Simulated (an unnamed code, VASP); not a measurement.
## SrAs2Pd2 in two plane-wave programs

Wanted: the spread between two codes on one cell, functional and k mesh. The cell is taken from a series of VASP runs on this material, whose earlier steps may have relaxed, scaled or displaced it; both programs get it as it stands.

Calculated with the unnamed code; plane waves, with VASP 6.6.1 beside it; relaxation of cell and atoms at LDA.

### 1. Starting point

The structure is tetragonal, space group I4/mmm (No. 139). The conventional cell has a = 4.320 Å, b = 4.320 Å, c = 10.134 Å, α = 90.00°, β = 90.00°, γ = 90.00°. Pd has 4 As at 2.51 Å and 4 Pd at 3.05 Å and 4 Sr at 3.33 Å nearest. Nearest to Sr lie 10 As at 3.30 to 3.81 Å and 8 Pd at 3.33 Å. Nearest to As lie 4 Pd at 2.51 Å and 1 As at 2.52 Å and 5 Sr at 3.30 to 3.81 Å. Farther neighbours are not listed.

### 2. The unnamed code: relaxation of cell and atoms, LDA

The unnamed code runs on its default PAW (the set named soft_2) files.

The relaxed volume is the usual yardstick between codes: its relative difference is about their pressure difference at one cell divided by the bulk modulus.

Contents of input.yaml:

```yaml
crystal:
  lattice:
    - [-2.1599397404, 2.1599397404, 5.0667593669]
    - [2.1599397404, -2.1599397404, 5.0667593669]
    - [2.1599397404, 2.1599397404, -5.0667593669]
  atoms:
    - { symbol: Pd, position: [0.25, 0.75, 0.5] }
    - { symbol: Pd, position: [0.75, 0.25, 0.5] }
    - { symbol: Sr, position: [0.0, 0.0, 0.0] }
    - { symbol: As, position: [0.3757765369, 0.3757765369, 0.0] }
    - { symbol: As, position: [0.6242234631, 0.6242234631, 0.0] }
hamiltonian:
  xc: lda
  pseudopotentials: { kind: paw }
kpoints:
  mp_grid: { grid: [10, 10, 10] }
scf:
  occupations: { method: methfessel_paxton, width: 0.15 }
relax:
  f_tol: 0.01
  max_steps: 60
  cell: { stress_tol: 0.05 }
output:
  forces: true
  stress: true
  write_density: true
  write_potential: true
  elf: true
  volumetric_format: npy
```

On the command line:

```
$ dft run input.yaml --threads 4 --pin off --max-ram 9216MiB --backend cpu --events-out ev --progress --plain --runs-dir out
```

Numbers of over 12 decimals in the logs are rounded to 6 here.

What it wrote:

```text
Engine: dft, aarch64-unknown-linux-gnu
Pseudopotentials: kind: paw
Pseudopotential: Pd, paw, valence charge 18, recommended cutoff 420 eV (normal), Pd.paw
Pseudopotential: Sr, paw, valence charge 10, recommended cutoff 420 eV (normal), Sr.paw
Pseudopotential: As, paw, valence charge 15, recommended cutoff 420 eV (normal), As.paw
Functional definition: SPW92
  exchange = slater_x
  correlation = pw_c
Crystal: 5 atoms, lattice volume = 94.553 Å³
Basis set: ecut = 420 eV, 1833 PW (Γ)
Bands: 46, of which v1, the nominal top of the filled ones, is band 38 counted from 1 (37 counted from 0)
Symmetry: 16 space group operations
Space group: I4/mmm (ITA 139), of the structure as read, at distance tolerance 4.6e-5 Å
k-points: 102 of 1000
Non-local potential: Pd, projectors of the file, l = 0: 2, l = 1: 2, l = 2: 2, l = 3: 1
Non-local potential: Sr, projectors of the file, l = 0: 3, l = 1: 2, l = 2: 2
Non-local potential: As, projectors of the file, l = 0: 2, l = 1: 2, l = 2: 3, l = 3: 1
PAW form: soft (Blöchl's): semilocal exchange-correlation on the pseudo side does not see the compensation charge
PAW frozen core: Pd, regenerated for the run's functional, and the local potential with it (the file was generated under x = pbe(κ = 0.804, μ = 0.219515), c = pbe(β = 0.066725))
PAW frozen core: Sr, regenerated for the run's functional, and the local potential with it (the file was generated under x = pbe(κ = 0.804, μ = 0.219515), c = pbe(β = 0.066725))
PAW frozen core: As, regenerated for the run's functional, and the local potential with it (the file was generated under x = pbe(κ = 0.804, μ = 0.219515), c = pbe(β = 0.066725))
PAW one-centre angular grid: Pd, 590 points (default); XC on 64 Gauss nodes
PAW one-centre angular grid: Sr, 110 points (default); XC on 64 Gauss nodes
PAW one-centre angular grid: As, 590 points (default); XC on 64 Gauss nodes
Initial density: superposition of atomic densities (neutral atoms: chi_scale 0, normalization atom), corrected by the library's trained network
Initial wavefunctions: pseudopotential atomic-orbital guess
Functional: x = slater, c = lda
SCF iter   1: F=—  HF=-26684.941318 eV  |F-HF|=—  |Δ(HF+E_count)|=         —  Δρ=6.78e-3  dr2=2.88e-2  ethr=1.77e-3  ⟨swp⟩=6.8  Hψ=19178  notcnv=0  defer=12
preconditioner: auto → Kerker (q_TF=auto, 2.631 Å⁻¹)  [metal: Δε(μ)=0.020 eV  Ē_g=10.064 eV  σ=0.150 eV  W_gap=0.11  n_scr=32 (ndim 8)  ℏωp=23.5 eV  f_vac=0.000  D(μ)=1.88/eV (n_scr^D=10)]
SCF iter   2: F=—  HF=-26684.939245 eV  |F-HF|=—  |Δ(HF+E_count)|=   2.07e-3  S|Δr|=    0.00e0  Δρ=3.47e-3  dr2=7.72e-3  ethr=3.79e-5  ⟨swp⟩=2.0  Hψ=6875  notcnv=0  defer=13
SCF iter   3: F=—  HF=-26684.937680 eV  |F-HF|=—  |Δ(HF+E_count)|=   1.57e-3  S|Δr|=    0.00e0  Δρ=7.74e-4  dr2=4.81e-4  ethr=1.02e-5  ⟨swp⟩=2.0  Hψ=5867  notcnv=0  defer=13
SCF iter   4: F=—  HF=-26684.937614 eV  |F-HF|=—  |Δ(HF+E_count)|=   6.57e-5  S|Δr|=    0.00e0  Δρ=2.91e-4  dr2=9.07e-5  ethr=6.32e-7  ⟨swp⟩=3.0  Hψ=8497  notcnv=0  defer=13
SCF iter   5: F=—  HF=-26684.937602 eV  |F-HF|=—  |Δ(HF+E_count)|=   1.21e-5  S|Δr|=    0.00e0  Δρ=6.91e-5  dr2=1.01e-5  ethr=1.19e-7  ⟨swp⟩=2.0  Hψ=7447  notcnv=0  defer=13
SCF iter   6: F=—  HF=-26684.937598 eV  |F-HF|=—  |Δ(HF+E_count)|=   3.42e-6  S|Δr|=    0.00e0  Δρ=3.14e-5  dr2=1.62e-6  ethr=1.33e-8  ⟨swp⟩=2.0  Hψ=7511  notcnv=0  defer=13
SCF iter   7: F=—  HF=-26684.937598 eV  |F-HF|=—  |Δ(HF+E_count)|=   4.61e-7  S|Δr|=    0.00e0  Δρ=1.19e-5  dr2=1.98e-7  ethr=2.13e-9  ⟨swp⟩=2.0  Hψ=7500  notcnv=0  defer=13
SCF iter   8: F=-26684.937598 eV  HF=-26684.937598 eV  |F-HF|=5.65e-9  |Δ(HF+E_count)|=   6.37e-8  S|Δr|=    0.00e0  Δρ=2.60e-6  dr2=9.87e-9  ethr=1.32e-10  ⟨swp⟩=9.0  Hψ=29849  notcnv=0
SCF 1 converged in 8 iterations: F = -26684.937598 eV  dr2 = 9.87e-9
  greatest PAW one-centre occupation: 0.999 electrons in one spin orbital (limit 2), on the As atom at site 4 (counted from 0), in its partial waves of l = 2
relax step   1: F+E_penalty+E_count = -26684.93759792 eV  Δ(F+E_penalty+E_count) = +0.000e0 eV  max|allowed force component| = 1.686e-2 eV/Å  Δτ_max = 0.0000 Å  P = -0.498 GPa  Ω = 94.553 Å³  (8 SCF iters, dr2 threshold 1.00e-7 eV, accepted)
[...]
relax step   2: F+E_penalty+E_count = -26684.93832105 eV  Δ(F+E_penalty+E_count) = -7.231e-4 eV  max|allowed force component| = 1.409e-2 eV/Å  Δτ_max = 0.0007 Å  P = +0.117 GPa  Ω = 94.016 Å³  energy of the carried Pulay correction = +8.507e-5 eV  (6 SCF iters, dr2 threshold 5.00e-7 eV, accepted)
[...]
relax step   3: F+E_penalty+E_count = -26684.93834683 eV  Δ(F+E_penalty+E_count) = -2.578e-5 eV  max|allowed force component| = 3.749e-3 eV/Å  Δτ_max = 0.0002 Å  P = +0.000 GPa  Ω = 94.110 Å³  energy of the carried Pulay correction = +7.004e-5 eV  (5 SCF iters, dr2 threshold 4.38e-8 eV, accepted)
[...]
relax step   4: F+E_penalty+E_count = -26684.93827811 eV  Δ(F+E_penalty+E_count) = +6.872e-5 eV  max|allowed force component| = 3.769e-3 eV/Å  Δτ_max = 0.0000 Å  P = -0.000 GPa  Ω = 94.110 Å³  stress off target by 9.46e-3 GPa  SCF on the basis re-selected at this cell (its energy is not comparable with the rows above)  (6 SCF iters)
basis re-selected at this cell: Δ(F+E_penalty+E_count) = +6.872e-5 eV, ΔP = -0.000 GPa vs the last step (what re-selecting the basis moved, of the pressure what is left beyond the Pulay correction that the steps carried, after the strain that the cell walked since its last selection, with what the two solves' SCF thresholds leave and, on support functions, any second-order correction that the steps lacked; it is no m [...]
SCF converged after 6 iterations
Stability not checked: this state was not tested for a lower state beside it, because cold or Methfessel-Paxton smearing, or corrected tetrahedra, fill the levels in a way that the test cannot read (fill_not_monotonic; see scf.lower_state_search)
Free energy (F): -26684.938278 eV
Harris-Foulkes:  -26684.938278 eV  (|F-HF|=1.46e-11)
Internal energy: -26684.938290 eV  (E = F + TS)
E sigma→0 (E₀):  -26684.938281 eV
Entropy (-TS):   0.000011 eV (0.002 meV/atom)
Fermi energy:    14.406695 eV
Step filling:    the computed levels leave a gap of 0.0024 eV = 0.0 smearing widths at the electron count; against every level under it full and every level over it empty, smearing changes F+E_penalty+E_count by -0.331 meV and its σ→0 estimate by -0.333 meV
--- Per-component energies (eV) ---
  E_band       = -881.402312
  E_kinetic    = 1489.358859
  E_local      = -8932.386278  (includes V_loc(G=0)·N_el)
  E_nonlocal   = -675.850501
  E_hartree    = 4123.226562
  E_xc         = -668.906118
  E_vxc        = -749.061825  (∫ρ·V_xc dr)
  E_paw        = -13354.149249  (= ΣΔE_a)
  E_vpaw       = -259.915696  (= ΣTr[D̂ρ^β])
  E_aug_tail   = 0.000429  (compensation charges beyond the density's cutoff)
  E_ewald      = -8672.038056
  E_core_change = 5.806063  (= ΣΔE_core)
  E_smearing   = 0.000011  (= −TS)
  E_closure    = 0.000000  (closes the sum)
  Σ components = -26684.938278   (vs F -26684.938278, Δ=0.00e0)
--- Forces (eV/Å), atoms counted from 1 ---
  atom   1  Pd    -0.00000000     0.00000000     0.00000000
  atom   2  Pd    -0.00000000     0.00000000     0.00000000
  atom   3  Sr    -0.00000000     0.00000000     0.00000000
  atom   4  As    -0.00000000    -0.00000000     0.00376935
  atom   5  As    -0.00000000    -0.00000000    -0.00376935
  max |Σ_I F_I| component: 1.65e-17 eV/Å
--- Stress (GPa, compression-positive) ---
        0.004143      -0.000000       0.000000
       -0.000000       0.004143       0.000000
        0.000000      -0.000000      -0.009464
  P = ⅓ Tr σ = -0.0004 GPa (-0.004 kbar)
--- Band table (eV; the first three rows and the last of 102) ---
  k-point 0: bands = [... 34 lower, 12.8494, 12.8494, 13.0239, 15.0123, 15.0123, 15.0514, 16.4835, 18.4069, ... 4 higher]
  k-point 1: bands = [... 34 lower, 12.1960, 12.7838, 13.4279, 14.2255, 14.5771, 16.1479, 16.9240, 18.4321, ... 4 higher]
  k-point 2: bands = [... 34 lower, 11.7283, 12.5827, 13.5900, 13.6553, 14.1036, 17.4169, 17.5392, 18.2325, ... 4 higher]
  k-point 101: bands = [... 34 lower, 12.8282, 13.0238, 14.2822, 15.1193, 15.7543, 16.6004, 16.9512, 16.9512, ... 4 higher]
--- Relaxed structure (3 steps of the walk, 3 accepted, 1 SCFs on fresh bases) ---
  F+E_penalty+E_count = -26684.93827811 eV   max|allowed force component| = 3.769e-3 eV/Å   (the final SCF, on the basis selected at the relaxed cell)
  cell:  # Å, volume = 94.1103 Å³
    - [-2.156388, 2.156388, 5.059684]
    - [2.156388, -2.156388, 5.059684]
    - [2.156388, 2.156388, -5.059684]
  atoms:
    - { symbol: Pd, position: [0.25, 0.750000, 0.500000] }
    - { symbol: Pd, position: [0.750000, 0.25, 0.500000] }
    - { symbol: Sr, position: [0, 0, 0] }
    - { symbol: As, position: [0.375865, 0.375865, 0] }
    - { symbol: As, position: [0.624135, 0.624135, 0] }
```

The job ended after 27 s (4 threads of Arm Neoverse V1, shared host; peak memory 0.66 GiB; 1.7 min of CPU time).

### 3. VASP: relaxation of cell and atoms, LDA

The same cell, functional (in two slightly different forms), mesh and smearing now go to VASP, with its own data sets and cutoff.

Lines of VASP's logs that name or quote its potential files are left out.

Contents of INCAR:

```
SYSTEM = SrAs2Pd2
PREC = Accurate
ENCUT = 450
EDIFF = 1E-06
NELM = 100
ISMEAR = 1
SIGMA = 0.15
LREAL = .FALSE.
ALGO = Normal
GGA = CA
NBANDS = 26
LASPH = .TRUE.
LORBIT = 11
LWAVE = .FALSE.
LCHARG = .FALSE.
KPAR = 8
IBRION = 2
NSW = 50
ISIF = 3
EDIFFG = -0.006
```

Contents of POSCAR:

```
SrAs2Pd2
1.0
   -2.1599397404      2.1599397404      5.0667593669
    2.1599397404     -2.1599397404      5.0667593669
    2.1599397404      2.1599397404     -5.0667593669
Pd Sr As
2 1 2
Direct
    0.2500000000      0.7500000000      0.5000000000
    0.7500000000      0.2500000000      0.5000000000
    0.0000000000      0.0000000000      0.0000000000
    0.3757765369      0.3757765369      0.0000000000
    0.6242234631      0.6242234631      0.0000000000
```

Contents of KPOINTS:

```
Automatic mesh
0
Gamma
10 10 10
0 0 0
```

The projector-augmented-wave data sets are Pd, Sr_sv and As (LDA family, release 64).

On the command line:

```
$ mpirun -np 8 vasp_std
```

What it wrote:

```text
[banner, memory and clock lines left out]
running    8 mpi-ranks, on    1 nodes
 distrk:  each k-point on    1 cores,    8 groups
 distr:  one band on    1 cores,    1 groups

 POSCAR found type information on POSCAR PdSrAs
 POSCAR found :  3 types and       5 ions
|                                                                             |
|           W    W    AA    RRRRR   N    N  II  N    N   GGGG   !!!           |
|           W    W   A  A   R    R  NN   N  II  NN   N  G    G  !!!           |
|           W    W  A    A  R    R  N N  N  II  N N  N  G       !!!           |
|           W WW W  AAAAAA  RRRRR   N  N N  II  N  N N  G  GGG   !            |
|           WW  WW  A    A  R   R   N   NN  II  N   NN  G    G                |
|           W    W  A    A  R    R  N    N  II  N    N   GGGG   !!!           |
|                                                                             |
|     For optimal performance we recommend to set                             |
|       NCORE = 2 up to number-of-cores-per-socket                            |
|     NCORE specifies how many cores store one orbital (NPAR=cpu/NCORE).      |
|     This setting can greatly improve the performance of VASP for DFT.       |
|     The default, NCORE=1 might be grossly inefficient on modern             |
|     multi-core architectures or massively parallel machines. Do your        |
|     Unfortunately you need to use the default for GW and RPA                |
|     calculations (for HF NCORE is supported but not extensively tested      |
|     yet).                                                                   |
|                                                                             |

 LDA part: xc-table for (Slater(with rela. corr.)+CA(PZ))
 , standard interpolation
 POSCAR, INCAR and KPOINTS ok, starting setup
 FFT: planning ... GRIDC
 FFT: planning ... GRID_SOFT
 FFT: planning ... GRID
 WAVECAR not read
 entering main loop
       N       E                     dE             d eps       ncg     rms          rms(c)
DAV:   1     0.202878000130E+03    0.20288E+03   -0.17919E+04  5304   0.129E+03
DAV:   2    -0.198636469791E+02   -0.22274E+03   -0.21645E+03  5856   0.278E+02
DAV:   3    -0.301089951151E+02   -0.10245E+02   -0.10077E+02  7368   0.545E+01
DAV:   4    -0.303883846010E+02   -0.27939E+00   -0.27886E+00  7696   0.777E+00
DAV:   5    -0.303921684157E+02   -0.37838E-02   -0.37824E-02  7356   0.868E-01    0.244E+01
DAV:   6    -0.299608064634E+02    0.43136E+00   -0.36405E+00  6146   0.144E+01    0.122E+01
DAV:   7    -0.298631740295E+02    0.97632E-01   -0.13978E+00  6278   0.975E+00    0.645E+00
DAV:   8    -0.297807501583E+02    0.82424E-01   -0.23702E-01  5916   0.404E+00    0.715E-01
DAV:   9    -0.297800171467E+02    0.73301E-03   -0.25636E-02  6406   0.929E-01    0.283E-01
DAV:  10    -0.297799149692E+02    0.10218E-03   -0.29612E-03  7188   0.400E-01    0.117E-01
DAV:  11    -0.297799329724E+02   -0.18003E-04   -0.22433E-04  7006   0.114E-01    0.409E-02
DAV:  12    -0.297799224024E+02    0.10570E-04   -0.53466E-05  6582   0.578E-02    0.467E-03
DAV:  13    -0.297799224371E+02   -0.34688E-07   -0.45134E-06  6322   0.112E-02
   1 F= -.29779922E+02 E0= -.29779945E+02  d E =-.297799E+02
 curvature:   0.00 expect dE= 0.000E+00 dE for cont linesearch  0.000E+00
 trial: gam= 0.00000 g(F)=  0.203E-05 g(S)=  0.161E-04 ort = 0.000E+00 (trialstep = 0.100E+01)
 search vector abs. value=  0.181E-04
 reached required accuracy - stopping structural energy minimisation
```

[end of part 1 of 2]

[Lines on the potential files, build, host, timing and source positions are cut from VASP's logs without a mark.]

[Logs are printed without paths, hosts, clocks, repeated set-up lines and the standing remarks that a program may print on its own settings, such as how far it seeks lower states.]

[Hosts, paths, dates, database ids (printed as entryN), source tags and the programs' standing remarks are cut or masked in the printed files.]
